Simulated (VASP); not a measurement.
# AlN in VASP: settings compared

Aim: see how the results for AlN move with the level of theory and the settings. Levels: PBE, r2SCAN. Tasks: single point.

Everything below comes from runs of VASP 6.6.1. Logs are shortened: lines on timing, memory, paths and dates and some standing lists are left out, and cuts for length are marked.

### 1 The cell of the first run

The typed cell holds 4 atoms: a = 3.130 Å, b = 3.130 Å, c = 5.017 Å, α = 90.00°, β = 90.00°, γ = 120.00°.

### 2 Single point, PBE

INCAR

```
SYSTEM = AlN
PREC     = Accurate       ! precision mode
ENCUT    = 600            ! plane-wave cutoff, eV
EDIFF    = 1E-6           ! SCF threshold, eV
ISMEAR   = 0              ! smearing method
SIGMA    = 0.01           ! smearing width, eV
LREAL    = .False.        ! projectors in reciprocal space
LASPH    = .True.         ! aspherical terms in the spheres
NELM     = 120            ! most SCF steps
ALGO     = Normal         ! electronic algorithm
ISIF     = 2              ! what is computed and relaxed
LWAVE    = .False.        ! write WAVECAR
LCHARG   = .False.        ! write CHGCAR
GGA      = PE             ! functional
NBANDS   = 16             ! bands
GGA_COMPAT= .False.
```

KPOINTS

```
Automatic mesh
0
Gamma
  2 2 2
  0.25 0.25 0.25
```

POSCAR

```
AlN
1.0
    3.1297569708      0.0000000294      0.0000000000
   -1.5648785109      2.7104490296      0.0000000000
    0.0000000000      0.0000000000      5.0174032450
Al N
2 2
Direct
    0.6671048056      0.3329323773      0.5000247791
    0.3329323773      0.6671048056      0.0000247791
    0.6639230885      0.3360397286      0.8799752209
    0.3360397286      0.6639230885      0.3799752209
```

Potentials or basis: VASP PAW PBE potentials, release 64 (Al, N).

Run with:

```bash
> cat potpaw_PBE.64/Al/POTCAR potpaw_PBE.64/N/POTCAR > POTCAR
> mpirun -np 1 vasp_std > vasp.out
```

OUTCAR:

```text
SYSTEM = AlN
   PREC = Accurate
   ENCUT = 600
   EDIFF = 1E-6
   ISMEAR = 0
   LREAL = .False.
   LASPH = .True.
   NELM = 120
   ISIF = 2
   GGA = PE

 ion  position               nearest neighbor table
   1  0.667  0.333  0.500-   4 1.89   3 1.91   4 1.91   4 1.91   2 3.09   2 3.09   2 3.09   2 3.09
                             2 3.09   2 3.09
   2  0.333  0.667  0.000-   3 1.89   4 1.91   3 1.91   3 1.91   1 3.09   1 3.09   1 3.09   1 3.09
                             1 3.09   1 3.09
   3  0.664  0.336  0.880-   2 1.89   1 1.91   2 1.91   2 1.91
   4  0.336  0.664  0.380-   1 1.89   2 1.91   1 1.91   1 1.91

  LATTYP: Found a hexagonal cell.
 ALAT       =     3.1297569708
 C/A-ratio  =     1.6031287067

  Lattice vectors:

 A1 = (   3.1297569708,   0.0000000294,   0.0000000000)
 A2 = (  -1.5648785109,   2.7104490296,   0.0000000000)
 A3 = (   0.0000000000,   0.0000000000,   5.0174032450)

Analysis of symmetry for initial positions (statically):
=====================================================================
 Subroutine PRICEL returns:
 Original cell was already a primitive cell.

 Routine SETGRP: Setting up the symmetry group for a
 hexagonal supercell.

 Subroutine GETGRP returns: Found  2 space group operations
 (whereof  1 operations were pure point group operations)
 out of a pool of 24 trial point group operations.

The static configuration has the point symmetry C_1 .
 The point group associated with its full space group is C_1h.

Analysis of symmetry for dynamics (positions and initial velocities):
=====================================================================
 Subroutine PRICEL returns:
 Original cell was already a primitive cell.

 Routine SETGRP: Setting up the symmetry group for a
 hexagonal supercell.

 Subroutine GETGRP returns: Found  2 space group operations
 (whereof  1 operations were pure point group operations)
 out of a pool of 24 trial point group operations.

The dynamic configuration has the point symmetry C_1 .
 The point group associated with its full space group is C_1h.

 Subroutine INISYM returns: Found  2 space group operations
 (whereof  1 operations are pure point group operations),
 and found     1 'primitive' translations

----------------------------------------------------------------------------------------

                                     Primitive cell

  volume of cell :      42.5629

  direct lattice vectors                    reciprocal lattice vectors
     3.129756971  0.000000029  0.000000000     0.319513625  0.184471281  0.000000000
    -1.564878511  2.710449030  0.000000000    -0.000000003  0.368942557  0.000000000
     0.000000000  0.000000000  5.017403245     0.000000000  0.000000000  0.199306285

  length of vectors
     3.129756971  3.129756971  5.017403245     0.368942557  0.368942557  0.199306285

  position of ions in fractional coordinates (direct lattice)
     0.667104806  0.332932377  0.500024779
     0.332932377  0.667104806  0.000024779
     0.663923088  0.336039729  0.879975221
     0.336039729  0.663923088  0.379975221

  ion indices of the primitive-cell ions
   primitive index   ion index
                 1           1
                 2           2
                 3           3
                 4           4

----------------------------------------------------------------------------------------

 KPOINTS: Automatic mesh

Automatic generation of k-mesh.
 Grid dimensions read from file:
 generate k-points for:    2    2    2

 Generating k-lattice:

  Cartesian coordinates                     Fractional coordinates (reciprocal lattice)
     0.159756812  0.092235641  0.000000000     0.500000000  0.000000000  0.000000000
    -0.000000002  0.184471278  0.000000000     0.000000000  0.500000000  0.000000000
     0.000000000  0.000000000  0.099653142     0.000000000  0.000000000  0.500000000

  Length of vectors
     0.184471278  0.184471278  0.099653142

  Shift w.r.t. Gamma in fractional coordinates (k-lattice)
     0.250000000  0.250000000  0.250000000

 Subroutine IBZKPT returns following result:
 ===========================================

 Found     28 irreducible k-points:

 Following reciprocal coordinates:
            Coordinates               Weight
  0.125000  0.125000  0.125000      2.000000
 -0.125000  0.250000  0.125000      4.000000
 -0.250000  0.125000  0.125000      4.000000
 -0.125000 -0.125000  0.125000      2.000000
 -0.375000  0.125000  0.125000      4.000000
 -0.125000 -0.250000  0.125000      4.000000
[... 16 lines left out ...]
  0.125000  0.250000 -0.375000      4.000000
 -0.250000  0.375000 -0.375000      4.000000
 [... further k-points ...]
   k-points           NKPTS =     28   k-points in BZ     NKDIM =     28   number of bands    NBANDS=     16
   number of dos      NEDOS =    301   number of ions     NIONS =      4
   total plane-waves  NPLWV =  31360
   dimension x,y,z NGX =    28 NGY =   28 NGZ =   40
   dimension x,y,z NGXF=    56 NGYF=   56 NGZF=   80
   ions per type =               2   2
   NGX,Y,Z   is equivalent  to a cutoff of  14.87, 14.87, 13.25 a.u.
   NGXF,Y,Z  is equivalent  to a cutoff of  29.75, 29.75, 26.51 a.u.
 SYSTEM =  AlN
   PREC   = accura    normal or accurate (medium, high low for compatibility)
   ISTART =      0    job   : 0-new  1-cont  2-samecut
   ICHARG =      2    charge: 1-file 2-atom 10-const
   ISPIN  =      1    spin polarized calculation?
   LNONCOLLINEAR =      F non collinear calculations
   LSORBIT =      F    spin-orbit coupling
   LASPH  =      T    aspherical Exc in radial PAW
   ENCUT  =  600.0 eV  44.10 Ry    6.64 a.u.   6.25  6.25 10.02*2*pi/ulx,y,z
   NELM   =    120;   NELMIN=  2; NELMDL= -5     # of ELM steps
   EDIFF  = 0.1E-05   stopping-criterion for ELM
   LREAL  =      F    real-space projection
   EDIFFG = 0.1E-04   stopping-criterion for IOM
   NSW    =      0    number of steps for IOM
   IBRION =     -1    ionic relax: 0-MD 1-quasi-New 2-CG
   NFREE  =      0    steps in history (QN), initial steepest desc. (CG)
   ISIF   =      2    stress and relaxation
   ISYM   =      2    0-nonsym 1-usesym 2-fastsym
   POTIM  = 0.5000    time-step for ionic-motion
   TEBEG  =    0.0;   TEEND  =   0.0 temperature during run
   PSTRESS=    0.0 pullay stress
   NELECT =      16.0000    total number of electrons
   NUPDOWN=      -1.0000    fix difference up-down
   EMIN   =  10.00;   EMAX   =-10.00  energy-range for DOS
   EFERMI =   0.00;   METHOD = LEGACY
   ISMEAR =     0;   SIGMA  =   0.01  broadening in eV -4-tet -1-fermi 0-gaus
   EFERMI_NEDOS =   21; number of points for ismear=-14 and -15
   IALGO  =     38    algorithm
   IMIX   =      4    mixing-type and parameters
     AMIX     =   0.40;   BMIX     =  1.00
     AMIX_MAG =   1.60;   BMIX_MAG =  1.00
  volume/ion in A,a.u.               =      10.64        71.81
  Fermi-wavevector in a.u.,A,eV,Ry     =   1.181511  2.232733 18.993310  1.395969
  Thomas-Fermi vector in A             =   2.317783
   LORBIT       =      0    0 simple, 1 ext, 2 COOP (PROOUT), +10 PAW based schemes
   GGA     = PE    functional components
   LHFCALC =     F    Hartree Fock is set to
   AEXX    =    0.0000 exact exchange contribution
   IVDW    =     0    specifies the selected vdW correction
   LEPSILON=     F    determine dielectric tensor
   LRPA    =     F    only Hartree local field effects (RPA)
 non-spin polarized calculation
 Gauss-broadening in eV      SIGMA  =   0.01
  energy-cutoff  :      600.00
  volume of cell :       42.56
 maximum number of plane-waves:      1427
 NGX is ok and might be reduce to    28
   NGX = 13   NGY = 13   NGZ = 21

 number of electron      15.9999998 magnetization

 Free energy of the ion-electron system (eV)
  ---------------------------------------------------
  ext. energy  EPLUGINS =         0.00000000
  ---------------------------------------------------
  free energy    TOTEN  =       -30.16714062 eV

  energy without entropy =      -30.16714062  energy(sigma->0) =      -30.16714062

 E-fermi :   5.6061     XC(G=0): -10.8437

 val. band max:        5.5606236679   @ k =  -0.1250  -0.1250   0.1250
 cond. band min:      11.2967746682   @ k =   0.3750   0.2500   0.1250
 fundamental gap:      5.7361510003
 Fermi energy:         5.6060667241

 k-point     1 :       0.1250    0.1250    0.1250
  band No.  band energies     occupation
      1      -8.5441      2.00000
      2      -6.8857      2.00000
      3       0.8302      2.00000
      4       3.3826      2.00000
      5       3.4072      2.00000
      6       4.5958      2.00000
[... 8 lines left out ...]
     15      18.3642      0.00000
     16      19.3381      0.00000

 k-point     2 :      -0.1250    0.2500    0.1250
  band No.  band energies     occupation
      1      -8.5420      2.00000
      2      -6.8880      2.00000
      3       0.8310      2.00000
      4       3.3646      2.00000
      5       3.4047      2.00000
      6       4.6089      2.00000
[... 8 lines left out ...]
     15      18.1964      0.00000
     16      19.2521      0.00000

 k-point     3 :      -0.2500    0.1250    0.1250
  band No.  band energies     occupation
      1      -8.5420      2.00000
      2      -6.8880      2.00000
      3       0.8311      2.00000
      4       3.3647      2.00000
      5       3.4046      2.00000
      6       4.6089      2.00000
[... 8 lines left out ...]
     15      18.1963      0.00000
     16      19.2522      0.00000

 k-point     4 :      -0.1250   -0.1250    0.1250
  band No.  band energies     occupation
      1      -8.5441      2.00000
      2      -6.8857      2.00000
      3       0.8302      2.00000
      4       3.3825      2.00000
      5       3.4071      2.00000
      6       4.5958      2.00000
[... 8 lines left out ...]
     15      18.3639      0.00000
     16      19.3383      0.00000

 k-point     5 :      -0.3750    0.1250    0.1250
  band No.  band energies     occupation
      1      -7.9124      2.00000
      2      -6.6342      2.00000
      3       1.3244      2.00000
      4       2.0380      2.00000
      5       2.6395      2.00000
      6       3.8801      2.00000
[... 8 lines left out ...]
     15      18.0765      0.00000
     16      20.0856      0.00000

 k-point     6 :      -0.1250   -0.2500    0.1250
  band No.  band energies     occupation
      1      -7.9160      2.00000
      2      -6.6300      2.00000
      3       1.3295      2.00000
      4       2.0293      2.00000
      5       2.6443      2.00000
      6       3.8792      2.00000
[... 8 lines left out ...]
     15      18.1977      0.00000
     16      20.1633      0.00000
[... 267 lines left out ...]
 k-point    21 :       0.2500   -0.3750   -0.3750
  band No.  band energies     occupation
      1      -7.5746      2.00000
      2      -7.0522      2.00000
      3       1.2070      2.00000
      4       1.6721      2.00000
      5       3.6632      2.00000
      6       4.0610      2.00000
[... 8 lines left out ...]
     15      18.3821      0.00000
     16      19.4107      0.00000

 k-point    22 :       0.3750   -0.1250   -0.3750
  band No.  band energies     occupation
      1      -7.5769      2.00000
      2      -7.0512      2.00000
      3       1.2207      2.00000
      4       1.6922      2.00000
      5       3.6419      2.00000
      6       4.0501      2.00000
[... 8 lines left out ...]
     15      18.4469      0.00000
     16      19.4502      0.00000

 k-point    23 :       0.1250    0.2500   -0.3750
  band No.  band energies     occupation
      1      -7.5791      2.00000
      2      -7.0504      2.00000
      3       1.2375      2.00000
      4       1.7055      2.00000
      5       3.6264      2.00000
      6       4.0381      2.00000
[... 8 lines left out ...]
     15      18.2728      0.00000
     16      19.3577      0.00000

 k-point    24 :      -0.2500    0.3750   -0.3750
  band No.  band energies     occupation
      1      -7.5746      2.00000
      2      -7.0522      2.00000
      3       1.2070      2.00000
      4       1.6720      2.00000
      5       3.6632      2.00000
      6       4.0609      2.00000
[... 8 lines left out ...]
     15      18.3822      0.00000
     16      19.4105      0.00000

 [... further k-points ...]
[... 5 lines left out ...]
  --------------------------------------------------------------------------------------
  -------------------------------------------------------------------------------------
  Total       -0.4734845     -0.7330936      0.6264303     -0.2248281     -0.0009500     -0.0005485
  in kB      -17.8231930    -27.5955562     23.5804710     -8.4631145     -0.0357596     -0.0206459
  external PRESSURE =      -7.2794261 kB  Pullay stress =       0.0000000 kB

 VOLUME and BASIS-vectors are now :
 -----------------------------------------------------------------------------
  energy-cutoff  :      600.00
  volume of cell :       42.56
      direct lattice vectors                 reciprocal lattice vectors
     3.129756971  0.000000029  0.000000000     0.319513625  0.184471281  0.000000000
    -1.564878511  2.710449030  0.000000000    -0.000000003  0.368942557  0.000000000
     0.000000000  0.000000000  5.017403245     0.000000000  0.000000000  0.199306285

 POSITION                                       TOTAL-FORCE (eV/Angst)
 -----------------------------------------------------------------------------------
      1.56688      0.90240      2.50883         0.115673     -0.068588      0.010632
     -0.00194      1.80815      0.00012        -0.117235      0.065881      0.010632
      1.55206      0.91082      4.41519         0.179271     -0.101698     -0.010632
      0.01276      1.79953      1.90649        -0.177709      0.104404     -0.010632
 -----------------------------------------------------------------------------------
    total drift:                                0.000000      0.000001      0.000444

  FREE ENERGIE OF THE ION-ELECTRON SYSTEM (eV)
  ---------------------------------------------------
  free  energy   TOTEN  =       -30.1671406198 eV

  energy  without entropy=      -30.1671406198  energy(sigma->0) =      -30.16714062
```

It took 41 s on 1 thread of Intel Xeon 8259CL, shared host; peak memory 0.17 GiB.

What came out:

```
Free energy            : -30.1671 eV
Pressure               : -0.7 GPa
Largest force          : 0.206 eV/Å
Band gap on the k mesh : 5.74 eV (least direct gap 6.33 eV)
```

Forces on the atoms (eV/Å):
```
Al   0.116 -0.069  0.011
Al  -0.117  0.066  0.011
N    0.179 -0.102 -0.011
N   -0.178  0.104 -0.011
```

Caveat: the k points lie up to 1.16 Å⁻¹ apart; a shifted mesh leaves out Γ, where band edges can lie. A k mesh can miss the band edges.

### 3 Single point, r2SCAN

POSCAR

```
AlN
1.0
    3.1297569708      0.0000000294      0.0000000000
   -1.5648785109      2.7104490296      0.0000000000
    0.0000000000      0.0000000000     10.0348064900
Al N
4 4
Direct
    0.6671048056      0.3329323773      0.2500123895
    0.3329323773      0.6671048056      0.5000123895
    0.6671048056      0.3329323773      0.7500123895
    0.3329323773      0.6671048056      0.0000123895
    0.6639230885      0.3360397286      0.4399876105
    0.3360397286      0.6639230885      0.1899876105
    0.6639230885      0.3360397286      0.9399876105
    0.3360397286      0.6639230885      0.6899876105
```

INCAR.step1

```
  ALGO = Normal
  EDIFF = 1E-5
  ENCUT = 660
  GGA = PE
  GGA_COMPAT = False
  ISMEAR = -1
  LASPH = True
  LCHARG = False
  LREAL = False
  LWAVE = True
  NBANDS = 26
  NELM = 120
  PREC = Accurate
  SIGMA = 0.01
```

INCAR.step2

```
  ALGO = Normal
  EDIFF = 1E-6
  ENCUT = 660
  GGA_COMPAT = False
  ISIF = 2
  ISMEAR = -1
  ISTART = 1
  LASPH = True
  LCHARG = True
  LELF = True
  LMIXTAU = True
  LREAL = False
  LVHAR = True
  LWAVE = False
  METAGGA = R2SCAN
  NBANDS = 26
  NELM = 120
  PREC = Accurate
  SIGMA = 0.01
```

KPOINTS

```
Automatic mesh
0
Gamma
  2 2 1
  0.25 0.25 0.25
```

Potentials or basis: VASP PAW PBE potentials, release 64 (Al, N).

Run with:

```bash
> cat potpaw_PBE.64/Al/POTCAR potpaw_PBE.64/N/POTCAR > POTCAR
> cp INCAR.step1 INCAR
> mpirun -np 1 vasp_std > vasp.out
> cp INCAR.step2 INCAR
> mpirun -np 1 vasp_std > vasp.out
```

It took 5 min on 1 thread of Intel Xeon 8259CL, shared host; peak memory 0.27 GiB.

The run converged. Its results:

```yaml
Free_energy: -77.6240 eV
Pressure: -5.4 GPa
Largest_force: 0.215 eV/Å
Band_gap_on_the_k_mesh: 6.38 eV
```

Forces on the atoms (eV/Å):
```
Al   0.114 -0.068  0.020
Al  -0.116  0.065  0.020
Al   0.114 -0.068  0.020
Al  -0.116  0.065  0.020
N    0.186 -0.106 -0.020
N   -0.184  0.108 -0.020
N    0.186 -0.106 -0.020
N   -0.184  0.108 -0.020
```

Stress tensor (GPa, compression positive):
```
-6.47 -0.83  0.00
-0.83 -7.43  0.00
 0.00  0.00 -2.19
```

Levels at points of the mesh, in eV from the valence-band top:
| k point | band 13 | band 14 | band 15 | band 16 | band 17 | band 18 | band 19 | band 20 |
| --- | --- | --- | --- | --- | --- | --- | --- | --- |
| (0.12, 0.12, 0.25) | -0.58 | -0.46 | -0.27 | 0.00 | 7.07 | 7.52 | 8.44 | 9.25 |

Caveat: the k points lie up to 1.16 Å⁻¹ apart; the PAW data sets were made with another functional, which shifts forces and pressure a little; a shifted mesh leaves out Γ, where band edges can lie. A k mesh can miss the band edges.
